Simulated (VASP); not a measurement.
# Ag2Pd3 in VASP: work function with PBE

Aim: the work function of Ag2Pd3 with PBE.

Everything below comes from runs of VASP 6.6.1. Logs are shortened: lines on timing, memory, paths and dates and some standing lists are left out, and cuts for length are marked.

## Step 1: The undisturbed slab

The cell holds a slab with vacuum, 5 atoms: a = 2.814 Å, b = 2.814 Å, c = 24.358 Å, α = 90.00°, β = 90.00°, γ = 120.00°.

## Step 2: Work function, PBE (the (0 0 1) slab of AgPd, cut from the database cell, not relaxed)

Input file INCAR:

```
ALGO     = Fast           # electronic algorithm
DIPOL    = 0.5 0.5 0.500
EDIFF    = 1E-6           # SCF threshold, eV
ENCUT    = 520            # plane-wave cutoff, eV
GGA      = PE             # functional
IDIPOL   = 3            
ISIF     = 2              # what is computed and relaxed
ISMEAR   = 0              # smearing method
LASPH    = T              # aspherical terms in the spheres
LCHARG   = T              # write CHGCAR
LDIPOL   = T            
LELF     = T              # ELF
LREAL    = F              # projectors in reciprocal space
LVACPOTAV= T            
LVHAR    = T            
LWAVE    = F              # write WAVECAR
NELM     = 60             # most SCF steps
PREC     = Accurate       # precision mode
SIGMA    = 0.05           # smearing width, eV
```

Input file KPOINTS:

```
k-points
0
Gamma
  11 11 1
```

Input file POSCAR:

```
Ag2Pd3
1.0
    2.8140808407      0.0000000000      0.0000000000
   -1.4070404203      2.4370654964      0.0000000000
    0.0000000000      0.0000000000     24.3579816200
Pd Ag
3 2
Direct
    0.6666666700      0.3333333400      0.3079072855
    0.6666666700      0.3333333400      0.5000000000
    0.6666666700      0.3333333400      0.6920927145
    0.0000000000      0.0000000000      0.4039536427
    0.0000000000      0.0000000000      0.5960463573
```

Potentials or basis: VASP PAW PBE potentials, release 64 (Pd, Ag).

On the command line:

```sh
$ cat potpaw_PBE.64/Pd/POTCAR potpaw_PBE.64/Ag/POTCAR > POTCAR
$ mpirun -np 1 vasp_std > vasp.out
```

OUTCAR:

```text
EDIFF = 1E-6
   ENCUT = 520
   GGA = PE
   ISIF = 2
   ISMEAR = 0
   LASPH = T
   LREAL = F
   NELM = 60
   PREC = Accurate

 ion  position               nearest neighbor table
   1  0.667  0.333  0.308-   4 2.85   4 2.85   4 2.85
   2  0.667  0.333  0.500-   4 2.85   5 2.85   4 2.85   5 2.85   4 2.85   5 2.85
   3  0.667  0.333  0.692-   5 2.85   5 2.85   5 2.85
   4  0.000  0.000  0.404-   1 2.85   2 2.85   1 2.85   1 2.85   2 2.85   2 2.85
   5  0.000  0.000  0.596-   3 2.85   2 2.85   3 2.85   3 2.85   2 2.85   2 2.85

  LATTYP: Found a hexagonal cell.
 ALAT       =     2.8140808407
 C/A-ratio  =     8.6557504915

  Lattice vectors:

 A1 = (   2.8140808407,   0.0000000000,   0.0000000000)
 A2 = (  -1.4070404203,   2.4370654964,   0.0000000000)
 A3 = (   0.0000000000,   0.0000000000,  24.3579816200)

Analysis of symmetry for initial positions (statically):
=====================================================================
 Subroutine PRICEL returns:
 Original cell was already a primitive cell.

 Routine SETGRP: Setting up the symmetry group for a
 hexagonal supercell.

 Subroutine GETGRP returns: Found 12 space group operations
 (whereof 12 operations were pure point group operations)
 out of a pool of 24 trial point group operations.

The static configuration has the point symmetry D_3h.

Analysis of symmetry for dynamics (positions and initial velocities):
=====================================================================
 Subroutine PRICEL returns:
 Original cell was already a primitive cell.

 Routine SETGRP: Setting up the symmetry group for a
 hexagonal supercell.

 Subroutine GETGRP returns: Found 12 space group operations
 (whereof 12 operations were pure point group operations)
 out of a pool of 24 trial point group operations.

The dynamic configuration has the point symmetry D_3h.

 Subroutine INISYM returns: Found 12 space group operations
 (whereof 12 operations are pure point group operations),
 and found     1 'primitive' translations

----------------------------------------------------------------------------------------

                                     Primitive cell

  volume of cell :     167.0495

  direct lattice vectors                    reciprocal lattice vectors
     2.814080841  0.000000000  0.000000000     0.355355818  0.205164777  0.000000000
    -1.407040420  2.437065496  0.000000000     0.000000000  0.410329555  0.000000000
     0.000000000  0.000000000 24.357981620     0.000000000  0.000000000  0.041054305

  length of vectors
     2.814080841  2.814080841 24.357981620     0.410329555  0.410329555  0.041054305

  position of ions in fractional coordinates (direct lattice)
     0.666666670  0.333333340  0.307907286
     0.666666670  0.333333340  0.500000000
     0.666666670  0.333333340  0.692092714
     0.000000000  0.000000000  0.403953643
     0.000000000  0.000000000  0.596046357

  ion indices of the primitive-cell ions
   primitive index   ion index
                 1           1
                 2           2
                 3           3
                 4           4
                 5           5

----------------------------------------------------------------------------------------

 KPOINTS: k-points

Automatic generation of k-mesh.
 Grid dimensions read from file:
 generate k-points for:   11   11    1

 Generating k-lattice:

  Cartesian coordinates                     Fractional coordinates (reciprocal lattice)
     0.032305074  0.018651343  0.000000000     0.090909091  0.000000000  0.000000000
     0.000000000  0.037302687  0.000000000     0.000000000  0.090909091  0.000000000
     0.000000000  0.000000000  0.041054305     0.000000000  0.000000000  1.000000000

  Length of vectors
     0.037302687  0.037302687  0.041054305

  Shift w.r.t. Gamma in fractional coordinates (k-lattice)
     0.000000000  0.000000000  0.000000000

 Subroutine IBZKPT returns following result:
 ===========================================

 Found     16 irreducible k-points:

 Following reciprocal coordinates:
            Coordinates               Weight
  0.000000  0.000000  0.000000      1.000000
  0.090909 -0.000000  0.000000      6.000000
  0.181818 -0.000000  0.000000      6.000000
  0.272727 -0.000000  0.000000      6.000000
  0.363636 -0.000000  0.000000      6.000000
  0.454545 -0.000000  0.000000      6.000000
[... 8 lines left out ...]
  0.272727  0.272727  0.000000      6.000000
  0.363636  0.272727  0.000000      6.000000
   k-points           NKPTS =     16   k-points in BZ     NKDIM =     16   number of bands    NBANDS=     31
   number of dos      NEDOS =    301   number of ions     NIONS =      5
   total plane-waves  NPLWV = 110592
   dimension x,y,z NGX =    24 NGY =   24 NGZ =  192
   dimension x,y,z NGXF=    48 NGYF=   48 NGZF=  384
   ions per type =               3   2
   NGX,Y,Z   is equivalent  to a cutoff of  14.18, 14.18, 13.10 a.u.
   NGXF,Y,Z  is equivalent  to a cutoff of  28.36, 28.36, 26.21 a.u.
 SYSTEM =  unknown system
   PREC   = accura    normal or accurate (medium, high low for compatibility)
   ISTART =      0    job   : 0-new  1-cont  2-samecut
   ICHARG =      2    charge: 1-file 2-atom 10-const
   ISPIN  =      1    spin polarized calculation?
   LNONCOLLINEAR =      F non collinear calculations
   LSORBIT =      F    spin-orbit coupling
   LASPH  =      T    aspherical Exc in radial PAW
   ENCUT  =  520.0 eV  38.22 Ry    6.18 a.u.   5.23  5.23 45.29*2*pi/ulx,y,z
   NELM   =     60;   NELMIN=  2; NELMDL= -5     # of ELM steps
   EDIFF  = 0.1E-05   stopping-criterion for ELM
   LREAL  =      F    real-space projection
   EDIFFG = 0.1E-04   stopping-criterion for IOM
   NSW    =      0    number of steps for IOM
   IBRION =     -1    ionic relax: 0-MD 1-quasi-New 2-CG
   NFREE  =      0    steps in history (QN), initial steepest desc. (CG)
   ISIF   =      2    stress and relaxation
   ISYM   =      2    0-nonsym 1-usesym 2-fastsym
   POTIM  = 0.5000    time-step for ionic-motion
   TEBEG  =    0.0;   TEEND  =   0.0 temperature during run
   PSTRESS=    0.0 pullay stress
   NELECT =      52.0000    total number of electrons
   NUPDOWN=      -1.0000    fix difference up-down
   EMIN   =  10.00;   EMAX   =-10.00  energy-range for DOS
   EFERMI =   0.00;   METHOD = LEGACY
   ISMEAR =     0;   SIGMA  =   0.05  broadening in eV -4-tet -1-fermi 0-gaus
   EFERMI_NEDOS =   21; number of points for ismear=-14 and -15
   IALGO  =     68    algorithm
   IMIX   =      4    mixing-type and parameters
     AMIX     =   0.40;   BMIX     =  1.00
     AMIX_MAG =   1.60;   BMIX_MAG =  1.00
  volume/ion in A,a.u.               =      33.41       225.46
  Fermi-wavevector in a.u.,A,eV,Ry     =   1.109501  2.096652 16.748661  1.230992
  Thomas-Fermi vector in A             =   2.246041
   LORBIT       =      0    0 simple, 1 ext, 2 COOP (PROOUT), +10 PAW based schemes
   GGA     = PE    functional components
   LHFCALC =     F    Hartree Fock is set to
   AEXX    =    0.0000 exact exchange contribution
   IVDW    =     0    specifies the selected vdW correction
   LEPSILON=     F    determine dielectric tensor
   LRPA    =     F    only Hartree local field effects (RPA)
 non-spin polarized calculation
 RMM-DIIS sequential band-by-band and
 Gauss-broadening in eV      SIGMA  =   0.05
  energy-cutoff  :      520.00
  volume of cell :      167.05
 maximum number of plane-waves:      4529
 NGX is ok and might be reduce to    24
   NGX = 11   NGY = 11   NGZ = 91

 dipolmoment           0.000000      0.000000     -0.000000 electrons x Angstroem

 number of electron      52.0000006 magnetization

 dipolmoment           0.000000      0.000000      0.000000 electrons x Angstroem

 Free energy of the ion-electron system (eV)
  ---------------------------------------------------
  ext. energy  EPLUGINS =         0.00000000
  ---------------------------------------------------
  free energy    TOTEN  =       -20.26749071 eV

  energy without entropy =      -20.26200827  energy(sigma->0) =      -20.26474949

 E-fermi :   1.2337     XC(G=0):  -6.7214

 val. band max:        1.2205322234   @ k =   0.1818   0.1818   0.0000
 cond. band min:       1.2461415542   @ k =   0.4545   0.0909   0.0000
 fundamental gap:      0.0256093308
 Fermi energy:         1.2337445109

 k-point     1 :       0.0000    0.0000    0.0000
  band No.  band energies     occupation
      1      -5.4577      2.00000
      2      -4.9036      2.00000
      3      -4.1438      2.00000
      4      -3.7602      2.00000
      5      -3.4232      2.00000
      6      -2.8008      2.00000
[... 23 lines left out ...]
     30       1.9228      0.00000
     31       2.5742      0.00000

 k-point     2 :       0.0909   -0.0000    0.0000
  band No.  band energies     occupation
      1      -5.2133      2.00000
      2      -4.6691      2.00000
      3      -4.0007      2.00000
      4      -3.6179      2.00000
      5      -3.2354      2.00000
      6      -2.8785      2.00000
[... 23 lines left out ...]
     30       2.4798      0.00000
     31       3.2603      0.00000

 k-point     3 :       0.1818   -0.0000    0.0000
  band No.  band energies     occupation
      1      -4.5727      2.00000
      2      -4.1147      2.00000
      3      -3.7008      2.00000
      4      -3.3482      2.00000
      5      -3.0739      2.00000
      6      -2.9738      2.00000
[... 23 lines left out ...]
     30       3.4277      0.00000
     31       4.6027      0.00000

 k-point     4 :       0.2727   -0.0000    0.0000
  band No.  band energies     occupation
      1      -4.1035      2.00000
      2      -3.9595      2.00000
      3      -3.5851      2.00000
      4      -3.2805      2.00000
      5      -3.2720      2.00000
      6      -2.9828      2.00000
[... 363 lines left out ...]
     30       6.1981      0.00000
     31       8.2365      0.00000

 k-point    15 :       0.2727    0.2727    0.0000
  band No.  band energies     occupation
      1      -3.5947      2.00000
      2      -3.5459      2.00000
      3      -3.3600      2.00000
      4      -3.3058      2.00000
      5      -2.9754      2.00000
      6      -2.9354      2.00000
[... 23 lines left out ...]
     30       7.7340      0.00000
     31       8.6793      0.00000

 k-point    16 :       0.3636    0.2727    0.0000
  band No.  band energies     occupation
      1      -3.5254      2.00000
      2      -3.5051      2.00000
      3      -3.2773      2.00000
      4      -3.2073      2.00000
      5      -3.0118      2.00000
      6      -2.9477      2.00000
[... 23 lines left out ...]
     30       7.3913      0.00000
     31       8.1666      0.00000

------------------------ aborting loop because EDIFF is reached ----------------------------------------

  FORCE on cell =-STRESS in cart. coord.  units (eV):
  Direction    XX          YY          ZZ          XY          YZ          ZX
  --------------------------------------------------------------------------------------
  -------------------------------------------------------------------------------------
  Total       -1.1073070     -1.1073070      0.5933543     -0.0000000      0.0000000      0.0000000
  in kB      -10.6202213    -10.6202213      5.6908821     -0.0000000      0.0000000      0.0000000
  external PRESSURE =      -5.1831868 kB  Pullay stress =       0.0000000 kB

 VOLUME and BASIS-vectors are now :
 -----------------------------------------------------------------------------
  energy-cutoff  :      520.00
  volume of cell :      167.05
      direct lattice vectors                 reciprocal lattice vectors
     2.814080841  0.000000000  0.000000000     0.355355818  0.205164777  0.000000000
    -1.407040420  2.437065496  0.000000000     0.000000000  0.410329555  0.000000000
     0.000000000  0.000000000 24.357981620     0.000000000  0.000000000  0.041054305

 POSITION                                       TOTAL-FORCE (eV/Angst)
 -----------------------------------------------------------------------------------
      1.40704      0.81236      7.50000        -0.000000     -0.000000     -0.017156
      1.40704      0.81236     12.17899         0.000000      0.000000     -0.000000
      1.40704      0.81236     16.85798        -0.000000     -0.000000      0.017156
      0.00000      0.00000      9.83950         0.000000      0.000000     -0.099780
      0.00000      0.00000     14.51849         0.000000      0.000000      0.099780
 -----------------------------------------------------------------------------------
    total drift:                                0.000000     -0.000011      0.000000

  FREE ENERGIE OF THE ION-ELECTRON SYSTEM (eV)
  ---------------------------------------------------
  free  energy   TOTEN  =       -20.2674907133 eV

  energy  without entropy=      -20.2620082731  energy(sigma->0) =      -20.26474949

 vacuum level on the upper side and lower side of the slab         6.625         6.625
```

It took 1.9 min on 1 thread of AMD EPYC 9R45 (Zen 5), shared host; peak memory 0.32 GiB.

Results:

```yaml
Free_energy: -20.2675 eV
Largest_force: 0.100 eV/Å
Band_gap_on_the_k_mesh: none (metal or under the smearing width)
Work_function_of_the_upper_face: 5.39 eV
Work_function_of_the_lower_face: 5.39 eV
```

Forces in eV/Å, atoms in the order of the input:
```
Pd   0.000  0.000 -0.017
Pd   0.000  0.000  0.000
Pd   0.000  0.000  0.017
Ag   0.000  0.000 -0.100
Ag   0.000  0.000  0.100
```
